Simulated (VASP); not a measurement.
# AlH3 (Pnnm) in VASP: single point with PBE0

Aim: the single point of AlH3 with PBE0.

All numbers are computed with VASP 6.6.1; they aren't measurements. Logs are shortened: lines on timing, memory, paths and dates and some standing lists are left out, and cuts for length are marked.

## Step 1: The cell of the first run

It takes space group Pnnm (No. 58, orthorhombic). Conventional cell: a = 5.381 Å, b = 7.356 Å, c = 5.775 Å, α = 90.00°, β = 90.00°, γ = 90.00°. Al (site symmetry 2/m) has 6 H at 1.72 to 1.74 Å within 2.3 Å. Within 2.2 Å of Al (site symmetry m) lie 6 H at 1.69 to 1.76 Å. Within 2.2 Å of H (site symmetry 2/m) lie 2 Al at 1.69 Å. H (site symmetry 1) has 2 Al at 1.72 Å and 9 H at 2.33 to 2.55 Å within 2.6 Å. Within 2.6 Å of H (site symmetry m) lie 2 Al at 1.72 to 1.76 Å and 9 H at 2.31 to 2.57 Å. H (site symmetry m) has 2 Al at 1.70 to 1.74 Å within 2.3 Å.

## Step 2: Single point, PBE0

Contents of POSCAR:

```
AlH3
1.0
   10.7612000000      0.0000000000      0.0000000000
    0.0000000000      7.3555000000      0.0000000000
    0.0000000000      0.0000000000     11.5502000000
Al H
24 72
Direct
    0.0000000000      0.0000000000      0.2500000000
    0.2500000000      0.5000000000      0.0000000000
    0.3949558507      0.0875603419      0.0000000000
    0.1050441493      0.9124396581      0.0000000000
    0.3550441493      0.5875603419      0.2500000000
    0.1449558507      0.4124396581      0.2500000000
    0.0000000000      0.0000000000      0.7500000000
    0.2500000000      0.5000000000      0.5000000000
    0.3949558507      0.0875603419      0.5000000000
    0.1050441493      0.9124396581      0.5000000000
    0.3550441493      0.5875603419      0.7500000000
    0.1449558507      0.4124396581      0.7500000000
    0.5000000000      0.0000000000      0.2500000000
    0.7500000000      0.5000000000      0.0000000000
    0.8949558507      0.0875603419      0.0000000000
    0.6050441493      0.9124396581      0.0000000000
    0.8550441493      0.5875603419      0.2500000000
    0.6449558507      0.4124396581      0.2500000000
    0.5000000000      0.0000000000      0.7500000000
    0.7500000000      0.5000000000      0.5000000000
    0.8949558507      0.0875603419      0.5000000000
    0.6050441493      0.9124396581      0.5000000000
    0.8550441493      0.5875603419      0.7500000000
    0.6449558507      0.4124396581      0.7500000000
    0.0000000000      0.5000000000      0.2500000000
    0.2500000000      0.0000000000      0.0000000000
    0.3997724907      0.0887055739      0.1491431608
    0.1002275093      0.9112944261      0.1491431608
    0.3502275093      0.5887055739      0.1008568392
    0.1497724907      0.4112944261      0.1008568392
    0.1002275093      0.9112944261      0.3508568392
    0.3997724907      0.0887055739      0.3508568392
    0.1497724907      0.4112944261      0.3991431608
    0.3502275093      0.5887055739      0.3991431608
    0.0510587329      0.1384535184      0.0000000000
    0.4489412671      0.8615464816      0.0000000000
    0.1989412671      0.6384535184      0.2500000000
    0.3010587329      0.3615464816      0.2500000000
    0.3412946383      0.3044350538      0.0000000000
    0.1587053617      0.6955649462      0.0000000000
    0.4087053617      0.8044350538      0.2500000000
    0.0912946383      0.1955649462      0.2500000000
    0.0000000000      0.5000000000      0.7500000000
    0.2500000000      0.0000000000      0.5000000000
    0.3997724907      0.0887055739      0.6491431608
    0.1002275093      0.9112944261      0.6491431608
    0.3502275093      0.5887055739      0.6008568392
    0.1497724907      0.4112944261      0.6008568392
    0.1002275093      0.9112944261      0.8508568392
    0.3997724907      0.0887055739      0.8508568392
    0.1497724907      0.4112944261      0.8991431608
    0.3502275093      0.5887055739      0.8991431608
    0.0510587329      0.1384535184      0.5000000000
    0.4489412671      0.8615464816      0.5000000000
    0.1989412671      0.6384535184      0.7500000000
    0.3010587329      0.3615464816      0.7500000000
    0.3412946383      0.3044350538      0.5000000000
    0.1587053617      0.6955649462      0.5000000000
    0.4087053617      0.8044350538      0.7500000000
    0.0912946383      0.1955649462      0.7500000000
    0.5000000000      0.5000000000      0.2500000000
    0.7500000000      0.0000000000      0.0000000000
    0.8997724907      0.0887055739      0.1491431608
    0.6002275093      0.9112944261      0.1491431608
    0.8502275093      0.5887055739      0.1008568392
    0.6497724907      0.4112944261      0.1008568392
    0.6002275093      0.9112944261      0.3508568392
    0.8997724907      0.0887055739      0.3508568392
    0.6497724907      0.4112944261      0.3991431608
    0.8502275093      0.5887055739      0.3991431608
    0.5510587329      0.1384535184      0.0000000000
    0.9489412671      0.8615464816      0.0000000000
    0.6989412671      0.6384535184      0.2500000000
    0.8010587329      0.3615464816      0.2500000000
    0.8412946383      0.3044350538      0.0000000000
    0.6587053617      0.6955649462      0.0000000000
    0.9087053617      0.8044350538      0.2500000000
    0.5912946383      0.1955649462      0.2500000000
    0.5000000000      0.5000000000      0.7500000000
    0.7500000000      0.0000000000      0.5000000000
    0.8997724907      0.0887055739      0.6491431608
    0.6002275093      0.9112944261      0.6491431608
    0.8502275093      0.5887055739      0.6008568392
    0.6497724907      0.4112944261      0.6008568392
    0.6002275093      0.9112944261      0.8508568392
    0.8997724907      0.0887055739      0.8508568392
    0.6497724907      0.4112944261      0.8991431608
    0.8502275093      0.5887055739      0.8991431608
    0.5510587329      0.1384535184      0.5000000000
    0.9489412671      0.8615464816      0.5000000000
    0.6989412671      0.6384535184      0.7500000000
    0.8010587329      0.3615464816      0.7500000000
    0.8412946383      0.3044350538      0.5000000000
    0.6587053617      0.6955649462      0.5000000000
    0.9087053617      0.8044350538      0.7500000000
    0.5912946383      0.1955649462      0.7500000000
```

Contents of INCAR.step1:

```
ALGO = Normal
EDIFF = 1E-5
ENCUT = 520
GGA = PE
ISIF = 2
ISMEAR = 0
LASPH = T
LREAL = Auto
LUSENCCL = F
LWAVE = T
NBANDS = 126
NELM = 100
PREC = Accurate
SIGMA = 0.01
```

Contents of INCAR.step2:

```
AEXX = 0.25
ALGO = Normal
EDIFF = 1E-6
ENCUT = 520
GGA = PE
ISIF = 2
ISMEAR = 0
ISTART = 1
LASPH = T
LCHARG = T
LELF = T
LHFCALC = T
LREAL = Auto
LUSENCCL = F
LVHAR = T
LWAVE = F
NBANDS = 126
NELM = 100
PREC = Accurate
PRECFOCK = Fast
SIGMA = 0.01
```

Contents of KPOINTS:

```
k-points
0
Gamma
  1 1 1
```

Potentials or basis: VASP PAW PBE potentials, release 64 (Al, H).

Command:

```
> cat potpaw_PBE.64/Al/POTCAR potpaw_PBE.64/H/POTCAR > POTCAR
> cp INCAR.step1 INCAR
> mpirun -np 1 vasp_gam > vasp.out
> cp INCAR.step2 INCAR
> mpirun -np 1 vasp_gam > vasp.out
```

OUTCAR:

```text
AEXX = 0.25
   EDIFF = 1E-6
   ENCUT = 520
   GGA = PE
   ISIF = 2
   ISMEAR = 0
   ISTART = 1
   LASPH = T
   LHFCALC = T
   LREAL = Auto
   NELM = 100
   PREC = Accurate
   PRECFOCK = Fast

 ion  position               nearest neighbor table
   1  0.000  0.000  0.250-  28 1.72  31 1.72  63 1.72  68 1.72  42 1.74  77 1.74  15 3.17  21 3.17
                             4 3.17  10 3.17
   2  0.250  0.500  0.000-  29 1.72  30 1.72  51 1.72  52 1.72  39 1.74  40 1.74  11 3.17  12 3.17
                             5 3.17   6 3.17
   3  0.395  0.088  0.000-  26 1.69  39 1.70  71 1.72  50 1.72  27 1.72  36 1.76  16 2.60  13 3.17
                            19 3.17
   4  0.105  0.912  0.000-  26 1.69  40 1.70  72 1.72  49 1.72  28 1.72  35 1.76  15 2.60   7 3.17
                             1 3.17
   5  0.355  0.588  0.250-  61 1.69  41 1.70  37 1.72  34 1.72  29 1.72  38 1.76   6 2.60   2 3.17
                             8 3.17
   6  0.145  0.412  0.250-  25 1.69  42 1.70  38 1.72  30 1.72  33 1.72  37 1.76   5 2.60   2 3.17
                             8 3.17
   7  0.000  0.000  0.750-  46 1.72  49 1.72  81 1.72  86 1.72  60 1.74  95 1.74  15 3.17  21 3.17
                             4 3.17  10 3.17
   8  0.250  0.500  0.500-  33 1.72  34 1.72  47 1.72  48 1.72  57 1.74  58 1.74  11 3.17  12 3.17
                             5 3.17   6 3.17
   9  0.395  0.088  0.500-  44 1.69  57 1.70  89 1.72  32 1.72  45 1.72  54 1.76  22 2.60  19 3.17
[... 111 lines left out ...]
 A1 = (   0.0000000000,  -7.3555000000,   0.0000000000)
 A2 = (  10.7612000000,   0.0000000000,   0.0000000000)
 A3 = (   0.0000000000,   0.0000000000,  11.5502000000)

Analysis of symmetry for initial positions (statically):
=====================================================================
 Subroutine PRICEL returns following result:

  LATTYP: Found a simple orthorhombic cell.
 ALAT       =     5.3806000000
 B/A-ratio  =     1.0733189607
 C/A-ratio  =     1.3670408505

  Lattice vectors:

 A1 = (  -5.3806000000,   0.0000000000,   0.0000000000)
 A2 = (   0.0000000000,   0.0000000000,   5.7751000000)
 A3 = (   0.0000000000,   7.3555000000,   0.0000000000)

   4 primitive cells build up your supercell.

 Routine SETGRP: Setting up the symmetry group for a
 simple orthorhombic supercell.

 Subroutine GETGRP returns: Found  8 space group operations
 (whereof  4 operations were pure point group operations)
 out of a pool of  8 trial point group operations.

The static configuration has the point symmetry C_2h.
 The point group associated with its full space group is D_2h.

Analysis of symmetry for dynamics (positions and initial velocities):
=====================================================================
 Subroutine PRICEL returns following result:

  LATTYP: Found a simple orthorhombic cell.
 ALAT       =     5.3806000000
 B/A-ratio  =     1.0733189607
 C/A-ratio  =     1.3670408505

  Lattice vectors:

 A1 = (  -5.3806000000,   0.0000000000,   0.0000000000)
 A2 = (   0.0000000000,   0.0000000000,   5.7751000000)
 A3 = (   0.0000000000,   7.3555000000,   0.0000000000)

   4 primitive cells build up your supercell.

[... 117 lines left out ...]
   NGXF,Y,Z  is equivalent  to a cutoff of  24.72, 25.31, 25.91 a.u.
 SYSTEM =  unknown system
   PREC   = accura    normal or accurate (medium, high low for compatibility)
   ISTART =      1    job   : 0-new  1-cont  2-samecut
   ICHARG =      0    charge: 1-file 2-atom 10-const
   ISPIN  =      1    spin polarized calculation?
   LNONCOLLINEAR =      F non collinear calculations
   LSORBIT =      F    spin-orbit coupling
   LASPH  =      T    aspherical Exc in radial PAW
   ENCUT  =  520.0 eV  38.22 Ry    6.18 a.u.  20.01 13.68 21.48*2*pi/ulx,y,z
   NELM   =    100;   NELMIN=  2; NELMDL=  0     # of ELM steps
   EDIFF  = 0.1E-05   stopping-criterion for ELM
   LREAL  =      T    real-space projection
   EDIFFG = 0.1E-04   stopping-criterion for IOM
   NSW    =      0    number of steps for IOM
   IBRION =     -1    ionic relax: 0-MD 1-quasi-New 2-CG
   NFREE  =      0    steps in history (QN), initial steepest desc. (CG)
   ISIF   =      2    stress and relaxation
   ISYM   =      3    0-nonsym 1-usesym 2-fastsym
   POTIM  = 0.5000    time-step for ionic-motion
   TEBEG  =    0.0;   TEEND  =   0.0 temperature during run
   PSTRESS=    0.0 pullay stress
   NELECT =     144.0000    total number of electrons
   NUPDOWN=      -1.0000    fix difference up-down
   EMIN   =  10.00;   EMAX   =-10.00  energy-range for DOS
   EFERMI =   0.00;   METHOD = LEGACY
   ISMEAR =     0;   SIGMA  =   0.01  broadening in eV -4-tet -1-fermi 0-gaus
   EFERMI_NEDOS =   21; number of points for ismear=-14 and -15
   IALGO  =     38    algorithm
   IMIX   =      1    mixing-type and parameters
     AMIX     =   0.40;   BMIX     =  1.00
     AMIX_MAG =   1.60;   BMIX_MAG =  1.00
  volume/ion in A,a.u.               =       9.52        64.27
  Fermi-wavevector in a.u.,A,eV,Ry     =   0.884114  1.670733 10.635093  0.781657
  Thomas-Fermi vector in A             =   2.004971
   LORBIT       =      0    0 simple, 1 ext, 2 COOP (PROOUT), +10 PAW based schemes
   GGA     = PE    functional components
   LHFCALC =     T    Hartree Fock is set to
   PRECFOCK=fast      Normal, Fast or Accurate (Low or Medium for compatibility)
   ENCUT4O =  -1.0   cutoff for four orbital integrals eV
   NKREDX  =     1    reduce k-point grid by
   NKREDY  =     1    reduce k-point grid by
   NKREDZ  =     1    reduce k-point grid by
   AEXX    =    0.2500 exact exchange contribution
   HFSCREEN=    0.0000 screening length (either q_TF or 0.3 A-1)
   HFSCREENC=   0.0000 screening length for correlation (either q_TF or 0.3 A-1)
   ENCUTFOCK=  -1.0 apply spherical cutoff to Coloumb kernel
   IVDW    =     0    specifies the selected vdW correction
   LEPSILON=     F    determine dielectric tensor
   LRPA    =     F    only Hartree local field effects (RPA)
 non-spin polarized calculation
 Gauss-broadening in eV      SIGMA  =   0.01
  energy-cutoff  :      520.00
  volume of cell :      914.24
 maximum number of plane-waves:     12319
  NGX = 42; NGY = 28; NGZ = 48

 number of electron     143.9999996 magnetization

 Free energy of the ion-electron system (eV)
  ---------------------------------------------------
  ext. energy  EPLUGINS =         0.00000000
  ---------------------------------------------------
  free energy    TOTEN  =      -402.43107711 eV

  energy without entropy =     -402.43107711  energy(sigma->0) =     -402.43107711

 E-fermi :  -0.6270     XC(G=0):  -6.4251

 val. band max:       -0.6899115675   @ k =   0.0000   0.0000   0.0000
 cond. band min:       4.8150476978   @ k =   0.0000   0.0000   0.0000
 fundamental gap:      5.5049592652
 Fermi energy:        -0.6269537513

 k-point     1 :       0.0000    0.0000    0.0000
  band No.  band energies     occupation
      1     -10.3657      2.00000
      2      -9.4258      2.00000
      3      -9.4258      2.00000
      4      -9.3757      2.00000
      5      -9.3756      2.00000
      6      -8.9869      2.00000
[... 76 lines left out ...]
     83       6.2017      0.00000
     84       6.2204      0.00000
 [bands above 84 left out]

------------------------ aborting loop because EDIFF is reached ----------------------------------------

  FORCE on cell =-STRESS in cart. coord.  units (eV):
  Direction    XX          YY          ZZ          XY          YZ          ZX
  --------------------------------------------------------------------------------------
  -------------------------------------------------------------------------------------
  Total       -1.7710582     -8.4535844     -1.1201366      0.0000000      0.0000000      0.0000000
  in kB       -3.1037090    -14.8145706     -1.9629949      0.0000000      0.0000000      0.0000000
  external PRESSURE =      -6.6270915 kB  Pullay stress =       0.0000000 kB

 VOLUME and BASIS-vectors are now :
 -----------------------------------------------------------------------------
  energy-cutoff  :      520.00
  volume of cell :      914.24
      direct lattice vectors                 reciprocal lattice vectors
    10.761200000  0.000000000  0.000000000     0.092926439  0.000000000  0.000000000
     0.000000000  7.355500000  0.000000000     0.000000000  0.135952688  0.000000000
     0.000000000  0.000000000 11.550200000     0.000000000  0.000000000  0.086578587

 POSITION                                       TOTAL-FORCE (eV/Angst)
 -----------------------------------------------------------------------------------
      0.00000      0.00000      2.88755         0.000000     -0.000000      0.000000
      2.69030      3.67775      0.00000         0.000000     -0.000000      0.000000
      4.25020      0.64405      0.00000         0.032969     -0.018156      0.000000
      1.13040      6.71145      0.00000        -0.032969      0.018156      0.000000
      3.82070      4.32180      2.88755        -0.032969     -0.018156      0.000000
      1.55990      3.03370      2.88755         0.032969      0.018156      0.000000
[... 88 lines left out ...]
      9.77876      5.91702      8.66265         0.002702     -0.032742      0.000000
      6.36304      1.43848      8.66265        -0.002702      0.032742      0.000000
 -----------------------------------------------------------------------------------
    total drift:                               -0.000001      0.000001      0.000000

  FREE ENERGIE OF THE ION-ELECTRON SYSTEM (eV)
  ---------------------------------------------------
  free  energy   TOTEN  =      -402.4310771077 eV

  energy  without entropy=     -402.4310771077  energy(sigma->0) =     -402.43107711
```

Wall time 1.7 min (1 × NVIDIA H100 80GB with 1 thread of AMD EPYC 7R13 (Zen 3), shared host); peak memory 1.6 GiB.

What came out:

* Free energy: -402.4311 eV
* Pressure: -0.7 GPa
* Largest force: 0.071 eV/Å
* Band gap on the k mesh: 5.50 eV

Forces in eV/Å, atoms in the order of the input:
```
Al   0.000  0.000  0.000
Al   0.000  0.000  0.000
Al   0.033 -0.018  0.000
Al  -0.033  0.018  0.000
Al  -0.033 -0.018  0.000
Al   0.033  0.018  0.000
Al   0.000  0.000  0.000
Al   0.000  0.000  0.000
Al   0.033 -0.018  0.000
Al  -0.033  0.018  0.000
Al  -0.033 -0.018  0.000
Al   0.033  0.018  0.000
Al   0.000  0.000  0.000
Al   0.000  0.000  0.000
Al   0.033 -0.018  0.000
Al  -0.033  0.018  0.000
Al  -0.033 -0.018  0.000
Al   0.033  0.018  0.000
Al   0.000  0.000  0.000
Al   0.000  0.000  0.000
Al   0.033 -0.018  0.000
Al  -0.033  0.018  0.000
Al  -0.033 -0.018  0.000
Al   0.033  0.018  0.000
H    0.000  0.000  0.000
H    0.000  0.000  0.000
H    0.041 -0.026 -0.008
H   -0.041  0.026 -0.008
H   -0.041 -0.026  0.008
H    0.041  0.026  0.008
H   -0.041  0.026  0.008
H    0.041 -0.026  0.008
H    0.041  0.026 -0.008
H   -0.041 -0.026 -0.008
H   -0.046 -0.053  0.000
H    0.046  0.053  0.000
H    0.046 -0.053  0.000
H   -0.046  0.053  0.000
H   -0.003 -0.033  0.000
H    0.003  0.033  0.000
H    0.003 -0.033  0.000
H   -0.003  0.033  0.000
H    0.000  0.000  0.000
H    0.000  0.000  0.000
H    0.041 -0.026 -0.008
H   -0.041  0.026 -0.008
H   -0.041 -0.026  0.008
H    0.041  0.026  0.008
H   -0.041  0.026  0.008
H    0.041 -0.026  0.008
H    0.041  0.026 -0.008
H   -0.041 -0.026 -0.008
H   -0.046 -0.053  0.000
H    0.046  0.053  0.000
H    0.046 -0.053  0.000
H   -0.046  0.053  0.000
H   -0.003 -0.033  0.000
H    0.003  0.033  0.000
H    0.003 -0.033  0.000
H   -0.003  0.033  0.000
H    0.000  0.000  0.000
H    0.000  0.000  0.000
H    0.041 -0.026 -0.008
H   -0.041  0.026 -0.008
H   -0.041 -0.026  0.008
H    0.041  0.026  0.008
H   -0.041  0.026  0.008
H    0.041 -0.026  0.008
H    0.041  0.026 -0.008
H   -0.041 -0.026 -0.008
H   -0.046 -0.053  0.000
H    0.046  0.053  0.000
H    0.046 -0.053  0.000
H   -0.046  0.053  0.000
H   -0.003 -0.033  0.000
H    0.003  0.033  0.000
H    0.003 -0.033  0.000
H   -0.003  0.033  0.000
H    0.000  0.000  0.000
H    0.000  0.000  0.000
H    0.041 -0.026 -0.008
H   -0.041  0.026 -0.008
H   -0.041 -0.026  0.008
H    0.041  0.026  0.008
H   -0.041  0.026  0.008
H    0.041 -0.026  0.008
H    0.041  0.026 -0.008
H   -0.041 -0.026 -0.008
H   -0.046 -0.053  0.000
H    0.046  0.053  0.000
H    0.046 -0.053  0.000
H   -0.046  0.053  0.000
H   -0.003 -0.033  0.000
H    0.003  0.033  0.000
H    0.003 -0.033  0.000
H   -0.003  0.033  0.000
```

Stress tensor (GPa, compression positive):
```
-0.31  0.00  0.00
 0.00 -1.48  0.00
 0.00  0.00 -0.20
```

Levels at points of the mesh, in eV from the valence-band top:
| k point | band 69 | band 70 | band 71 | band 72 | band 73 | band 74 | band 75 | band 76 |
| --- | --- | --- | --- | --- | --- | --- | --- | --- |
| (0.00, 0.00, 0.00) | -0.04 | -0.04 | 0.00 | 0.00 | 5.50 | 5.53 | 5.57 | 5.57 |

Caveat: the k points lie up to 0.85 Å⁻¹ apart; the PAW data sets were made with another functional, which shifts forces and pressure a little; an odd mesh through Γ misses points on the zone boundary, where band edges can lie.
